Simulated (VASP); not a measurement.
# Sc2SiC in VASP: single point with PBE+D3(BJ)

Aim: the single point of Sc2SiC with PBE+D3(BJ).

Everything below comes from runs of VASP 6.6.1. Logs are shortened: lines on timing, memory, paths and dates and some standing lists are left out, and cuts for length are marked.

**1. The cell of the first run**

The cell holds a slab with vacuum, 4 atoms: a = 3.284 Å, b = 3.284 Å, c = 17.938 Å, α = 90.00°, β = 90.00°, γ = 120.00°.

**2. Single point, PBE+D3(BJ), collinear spin**

File INCAR:

```
SYSTEM = Sc2SiC
PREC     = Accurate       ! precision mode
ENCUT    = 520            ! plane-wave cutoff, eV
EDIFF    = 1E-6           ! SCF threshold, eV
ISMEAR   = 0              ! smearing method
SIGMA    = 0.1            ! smearing width, eV
LREAL    = .FALSE.        ! projectors in reciprocal space
LASPH    = .TRUE.         ! aspherical terms in the spheres
NELM     = 200            ! most SCF steps
ALGO     = Normal         ! electronic algorithm
ISIF     = 2              ! what is computed and relaxed
LWAVE    = .FALSE.        ! write WAVECAR
LCHARG   = .FALSE.        ! write CHGCAR
ISPIN    = 2              ! spin polarisation
MAGMOM   = 0 0 0 2        ! initial moments
LORBIT   = 11             ! projections on sites
LMAXMIX  = 4              ! l up to which the mixer works
LDIPOL   = .TRUE.       
IDIPOL   = 3            
DIPOL    = 0.5 0.5 0.346
GGA      = PE             ! functional
IVDW     = 12             ! dispersion correction
NBANDS   = 27             ! bands
GGA_COMPAT= .FALSE.      
NELMDL   = -8
```

File KPOINTS:

```
Automatic mesh
0
G
  9 9 1
  0 0 0
```

File POSCAR:

```
Sc2SiC
1.0
    3.2842019181      0.0000000000      0.0000000000
   -1.6421009590      2.8442022922      0.0000000000
    0.0000000000      0.0000000000     17.9378749829
Sc C Si
2 1 1
Direct
    0.3333333333      0.6666666667      0.2229918540
    0.6666666667      0.3333333333      0.3588984196
    0.0000000000      0.0000000000      0.2909451368
    0.6666666667      0.5000000000      0.5099059383
```

Potentials or basis: VASP PAW PBE potentials, release 64 (Sc_sv, C, Si).

Command:

```
$ cat potpaw_PBE.64/Sc_sv/POTCAR potpaw_PBE.64/C/POTCAR potpaw_PBE.64/Si/POTCAR > POTCAR
$ mpirun -np 1 vasp_std > vasp.out
```

OUTCAR:

```text
SYSTEM = Sc2SiC
   PREC = Accurate
   ENCUT = 520
   EDIFF = 1E-6
   ISMEAR = 0
   LREAL = .FALSE.
   LASPH = .TRUE.
   NELM = 200
   ISIF = 2
   ISPIN = 2
   LORBIT = 11
   GGA = PE
   IVDW = 12
   NELMDL = -8
 IVDW          = 12

 ion  position               nearest neighbor table
   1  0.333  0.667  0.223-   3 2.25   3 2.25   3 2.25   2 3.09   2 3.09   2 3.09
   2  0.667  0.333  0.359-   3 2.25   3 2.25   3 2.25   4 2.76   1 3.09   1 3.09   1 3.09
   3  0.000  0.000  0.291-   1 2.25   2 2.25   1 2.25   2 2.25   1 2.25   2 2.25
   4  0.667  0.500  0.510-   2 2.76

  LATTYP: Found a hexagonal cell.
 ALAT       =     3.2842019181
 C/A-ratio  =     5.4618672756

  Lattice vectors:

 A1 = (   3.2842019181,   0.0000000000,   0.0000000000)
 A2 = (  -1.6421009590,   2.8442022922,   0.0000000000)
 A3 = (   0.0000000000,   0.0000000000,  17.9378749829)

Analysis of symmetry for initial positions (statically):
=====================================================================
 Subroutine PRICEL returns:
 Original cell was already a primitive cell.

 Routine SETGRP: Setting up the symmetry group for a
 hexagonal supercell.

 Subroutine GETGRP returns: Found  1 space group operations
 (whereof  1 operations were pure point group operations)
 out of a pool of 24 trial point group operations.

The static configuration has the point symmetry C_1 .

Analysis of symmetry for dynamics (positions and initial velocities):
=====================================================================
 Subroutine PRICEL returns:
 Original cell was already a primitive cell.

 Routine SETGRP: Setting up the symmetry group for a
 hexagonal supercell.

 Subroutine GETGRP returns: Found  1 space group operations
 (whereof  1 operations were pure point group operations)
 out of a pool of 24 trial point group operations.

The dynamic configuration has the point symmetry C_1 .

Analysis of structural, dynamic, and magnetic symmetry:
=====================================================================
 Subroutine PRICEL returns:
 Original cell was already a primitive cell.

 Routine SETGRP: Setting up the symmetry group for a
 hexagonal supercell.

 Subroutine GETGRP returns: Found  1 space group operations
 (whereof  1 operations were pure point group operations)
 out of a pool of 24 trial point group operations.

The overall configuration has the point symmetry C_1 .

 Subroutine INISYM returns: Found  1 space group operations
 (whereof  1 operations are pure point group operations),
 and found     1 'primitive' translations

----------------------------------------------------------------------------------------

                                     Primitive cell

  volume of cell :     167.5565

  direct lattice vectors                    reciprocal lattice vectors
     3.284201918  0.000000000  0.000000000     0.304487978  0.175796216  0.000000000
    -1.642100959  2.844202292  0.000000000     0.000000000  0.351592432  0.000000000
     0.000000000  0.000000000 17.937874983     0.000000000  0.000000000  0.055747964

  length of vectors
     3.284201918  3.284201918 17.937874983     0.351592432  0.351592432  0.055747964

  position of ions in fractional coordinates (direct lattice)
     0.333333333  0.666666667  0.222991854
     0.666666667  0.333333333  0.358898420
     0.000000000  0.000000000  0.290945137
     0.666666667  0.500000000  0.509905938

  ion indices of the primitive-cell ions
   primitive index   ion index
                 1           1
                 2           2
                 3           3
                 4           4

----------------------------------------------------------------------------------------

 KPOINTS: Automatic mesh

Automatic generation of k-mesh.
 Grid dimensions read from file:
 generate k-points for:    9    9    1

 Generating k-lattice:

  Cartesian coordinates                     Fractional coordinates (reciprocal lattice)
     0.033831998  0.019532913  0.000000000     0.111111111 -0.000000000  0.000000000
     0.000000000  0.039065826  0.000000000     0.000000000  0.111111111  0.000000000
     0.000000000  0.000000000  0.055747964     0.000000000  0.000000000  1.000000000

  Length of vectors
     0.039065826  0.039065826  0.055747964

  Shift w.r.t. Gamma in fractional coordinates (k-lattice)
     0.000000000  0.000000000  0.000000000

 Subroutine IBZKPT returns following result:
 ===========================================

 Found     41 irreducible k-points:

 Following reciprocal coordinates:
            Coordinates               Weight
  0.000000  0.000000  0.000000      1.000000
  0.111111 -0.000000  0.000000      2.000000
  0.000000  0.111111  0.000000      2.000000
 -0.111111  0.111111  0.000000      2.000000
  0.222222 -0.000000  0.000000      2.000000
  0.000000  0.222222  0.000000      2.000000
[... 16 lines left out ...]
  0.333333  0.111111  0.000000      2.000000
 -0.111111  0.444444  0.000000      2.000000
 [... further k-points ...]
   k-points           NKPTS =     41   k-points in BZ     NKDIM =     41   number of bands    NBANDS=     27
   number of dos      NEDOS =    301   number of ions     NIONS =      4
   total plane-waves  NPLWV =  80640
   dimension x,y,z NGX =    24 NGY =   24 NGZ =  140
   dimension x,y,z NGXF=    48 NGYF=   48 NGZF=  280
   ions per type =               2   1   1
   NGX,Y,Z   is equivalent  to a cutoff of  12.15, 12.15, 12.98 a.u.
   NGXF,Y,Z  is equivalent  to a cutoff of  24.30, 24.30, 25.95 a.u.
 SYSTEM =  Sc2SiC
   PREC   = accura    normal or accurate (medium, high low for compatibility)
   ISTART =      0    job   : 0-new  1-cont  2-samecut
   ICHARG =      2    charge: 1-file 2-atom 10-const
   ISPIN  =      2    spin polarized calculation?
   LNONCOLLINEAR =      F non collinear calculations
   LSORBIT =      F    spin-orbit coupling
   LASPH  =      T    aspherical Exc in radial PAW
   ENCUT  =  520.0 eV  38.22 Ry    6.18 a.u.   6.11  6.11 33.35*2*pi/ulx,y,z
   NELM   =    200;   NELMIN=  2; NELMDL= -8     # of ELM steps
   EDIFF  = 0.1E-05   stopping-criterion for ELM
   LREAL  =      F    real-space projection
   EDIFFG = 0.1E-04   stopping-criterion for IOM
   NSW    =      0    number of steps for IOM
   IBRION =     -1    ionic relax: 0-MD 1-quasi-New 2-CG
   NFREE  =      0    steps in history (QN), initial steepest desc. (CG)
   ISIF   =      2    stress and relaxation
   ISYM   =      2    0-nonsym 1-usesym 2-fastsym
   POTIM  = 0.5000    time-step for ionic-motion
   TEBEG  =    0.0;   TEEND  =   0.0 temperature during run
   PSTRESS=    0.0 pullay stress
   NELECT =      30.0000    total number of electrons
   NUPDOWN=      -1.0000    fix difference up-down
   EMIN   =  10.00;   EMAX   =-10.00  energy-range for DOS
   EFERMI =   0.00;   METHOD = LEGACY
   ISMEAR =     0;   SIGMA  =   0.10  broadening in eV -4-tet -1-fermi 0-gaus
   EFERMI_NEDOS =   21; number of points for ismear=-14 and -15
   IALGO  =     38    algorithm
   IMIX   =      4    mixing-type and parameters
     AMIX     =   0.40;   BMIX     =  1.00
     AMIX_MAG =   1.60;   BMIX_MAG =  1.00
  volume/ion in A,a.u.               =      41.89       282.68
  Fermi-wavevector in a.u.,A,eV,Ry     =   0.922702  1.743654 11.583715  0.851379
  Thomas-Fermi vector in A             =   2.048258
   LORBIT       =     11    0 simple, 1 ext, 2 COOP (PROOUT), +10 PAW based schemes
   GGA     = PE    functional components
   LHFCALC =     F    Hartree Fock is set to
   AEXX    =    0.0000 exact exchange contribution
   IVDW    =    12    specifies the selected vdW correction
   LEPSILON=     F    determine dielectric tensor
   LRPA    =     F    only Hartree local field effects (RPA)
 spin polarized calculation
 Gauss-broadening in eV      SIGMA  =   0.10
  energy-cutoff  :      520.00
  volume of cell :      167.56
 maximum number of plane-waves:      4560
   NGX = 13   NGY = 13   NGZ = 67

 dipolmoment           0.000000      0.000000     -0.070163 electrons x Angstroem

 number of electron      30.0000008 magnetization       0.0588775

 number of electron      30.0000008 magnetization      -0.0350471

 dipolmoment           0.000000      0.000000      0.048189 electrons x Angstroem

 Free energy of the ion-electron system (eV)
  ---------------------------------------------------
  ext. energy  EPLUGINS =         0.00000000
  ---------------------------------------------------
  free energy    TOTEN  =       -26.33676614 eV

  energy without entropy =      -26.31648847  energy(sigma->0) =      -26.32662731

 E-fermi :  -0.4393     XC(G=0):  -5.4111

 val. band max:       -0.4424387481   @ k =   0.1111   0.3333   0.0000
 cond. band min:      -0.4351522316   @ k =  -0.1111   0.3333   0.0000
 fundamental gap:      0.0072865165
 Fermi energy:        -0.4393405066

 spin component 1

 k-point     1 :       0.0000    0.0000    0.0000
  band No.  band energies     occupation
      1     -49.6513      1.00000
      2     -49.1884      1.00000
      3     -28.4573      1.00000
      4     -28.1364      1.00000
      5     -28.1350      1.00000
      6     -27.8410      1.00000
[... 19 lines left out ...]
     26       5.1244      0.00000
     27       5.2093      0.00000

 k-point     2 :       0.1111   -0.0000    0.0000
  band No.  band energies     occupation
      1     -49.6463      1.00000
      2     -49.1838      1.00000
      3     -28.4487      1.00000
      4     -28.1790      1.00000
      5     -28.1446      1.00000
      6     -27.8360      1.00000
[... 652 lines left out ...]
 k-point    24 :      -0.1111    0.4444    0.0000
  band No.  band energies     occupation
      1     -49.6122      1.00000
      2     -49.1525      1.00000
      3     -28.4476      1.00000
      4     -28.3793      1.00000
      5     -28.2332      1.00000
      6     -27.9667      1.00000
[... 19 lines left out ...]
     26       4.9494      0.00000
     27       5.3377      0.00000

 [... further k-points ...]

 spin component 2

 k-point     1 :       0.0000    0.0000    0.0000
  band No.  band energies     occupation
      1     -49.6578      1.00000
      2     -49.1940      1.00000
      3     -28.4641      1.00000
      4     -28.1429      1.00000
      5     -28.1413      1.00000
      6     -27.8452      1.00000
[... 19 lines left out ...]
     26       5.0913      0.00000
     27       5.1297      0.00000

 k-point     2 :       0.1111   -0.0000    0.0000
  band No.  band energies     occupation
      1     -49.6528      1.00000
      2     -49.1894      1.00000
      3     -28.4555      1.00000
      4     -28.1856      1.00000
      5     -28.1509      1.00000
      6     -27.8403      1.00000
[... 652 lines left out ...]
 k-point    24 :      -0.1111    0.4444    0.0000
  band No.  band energies     occupation
      1     -49.6187      1.00000
      2     -49.1581      1.00000
      3     -28.4541      1.00000
      4     -28.3863      1.00000
      5     -28.2398      1.00000
      6     -27.9734      1.00000
[... 19 lines left out ...]
     26       4.9338      0.00000
     27       5.3310      0.00000

 [... further k-points ...]

------------------------ aborting loop because EDIFF is reached ----------------------------------------

 vacuum level on the upper side and lower side of the slab       (xc-potential included)         0.098        -0.778

 Edisp (eV)   -1.07898

 E8    (eV) :    -0.4993

  FORCE on cell =-STRESS in cart. coord.  units (eV):
  Direction    XX          YY          ZZ          XY          YZ          ZX
  --------------------------------------------------------------------------------------
  -------------------------------------------------------------------------------------
  Total      -2.48035    -2.45624    -0.33172    -0.08484     0.78478    -0.49185
  in kB     -23.71717   -23.48659    -3.17191    -0.81129     7.50404    -4.70305
  external pressure =      -16.79 kB  Pullay stress =        0.00 kB

 VOLUME and BASIS-vectors are now :
 -----------------------------------------------------------------------------
  energy-cutoff  :      520.00
  volume of cell :      167.56
      direct lattice vectors                 reciprocal lattice vectors
     3.284201918  0.000000000  0.000000000     0.304487978  0.175796216  0.000000000
    -1.642100959  2.844202292  0.000000000     0.000000000  0.351592432  0.000000000
     0.000000000  0.000000000 17.937874983     0.000000000  0.000000000  0.055747964

 POSITION                                       TOTAL-FORCE (eV/Angst)
 -----------------------------------------------------------------------------------
     -0.00000      1.89613      4.00000        -0.003289      0.000237      0.332573
      1.64210      0.94807      6.43787         0.108566     -0.287428      0.167437
      0.00000      0.00000      5.21894         0.054682     -0.001936     -0.477775
      1.36842      1.42210      9.14663        -0.159959      0.289127     -0.022234
 -----------------------------------------------------------------------------------
    total drift:                                0.000000     -0.000012      0.000727

  FREE ENERGIE OF THE ION-ELECTRON SYSTEM (eV)
  ---------------------------------------------------
  free  energy   TOTEN  =       -27.4157480520 eV

  energy  without entropy=      -27.3954703744  energy(sigma->0) =      -27.40560921

 vacuum level on the upper side and lower side of the slab         4.380         3.558

 total charge

# of ion       s       p       d       tot
------------------------------------------
    1        2.243   6.165   1.158   9.566
    2        2.232   6.192   1.166   9.590
    3        0.887   1.490   0.000   2.377
    4        0.901   0.584   0.000   1.485
--------------------------------------------------
tot          6.263  14.431   2.324  23.018

 magnetization (x)

# of ion       s       p       d       tot
------------------------------------------
    1       -0.001  -0.002  -0.007  -0.009
    2       -0.000  -0.000  -0.007  -0.007
    3        0.000   0.000   0.000   0.000
    4       -0.000   0.000   0.000  -0.000
--------------------------------------------------
tot         -0.001  -0.002  -0.013  -0.016
```

Run time: 25 min. Hardware: 1 thread of Intel Xeon 8259CL, shared host; peak memory 0.54 GiB.

What came out:

| Item | Value |
| --- | --- |
| Free energy | -27.4157 eV |
| Largest force | 0.481 eV/Å |
| Band gap on the k mesh | zero (filled and empty bands overlap) |
| Net moment | -0.04 μB per cell |
| Valence electrons inside the program's atomic spheres | Sc 9.57, 9.59; C 2.38; Si 1.49 |
| Dispersion energy per atom | -0.270 eV |

Forces on the atoms (eV/Å):
```
Sc  -0.003  0.000  0.333
Sc   0.109 -0.287  0.167
C    0.055 -0.002 -0.478
Si  -0.160  0.289 -0.022
```

Levels at points of the mesh, in eV from the Fermi level:
Spin up:
| k point | band 13 | band 14 | band 15 | band 16 | band 17 | band 18 |
| --- | --- | --- | --- | --- | --- | --- |
| (0.00, 0.00, 0.00) | -1.49 | -1.48 | -0.65 | 1.33 | 1.78 | 1.79 |
Spin down:
| k point | band 11 | band 12 | band 13 | band 14 | band 15 | band 16 | band 17 | band 18 | band 19 | band 20 |
| --- | --- | --- | --- | --- | --- | --- | --- | --- | --- | --- |
| (0.00, 0.00, 0.00) | -4.21 | -1.99 | -1.49 | -1.49 | -0.68 | 1.32 | 1.77 | 1.78 | 2.82 | 2.85 |
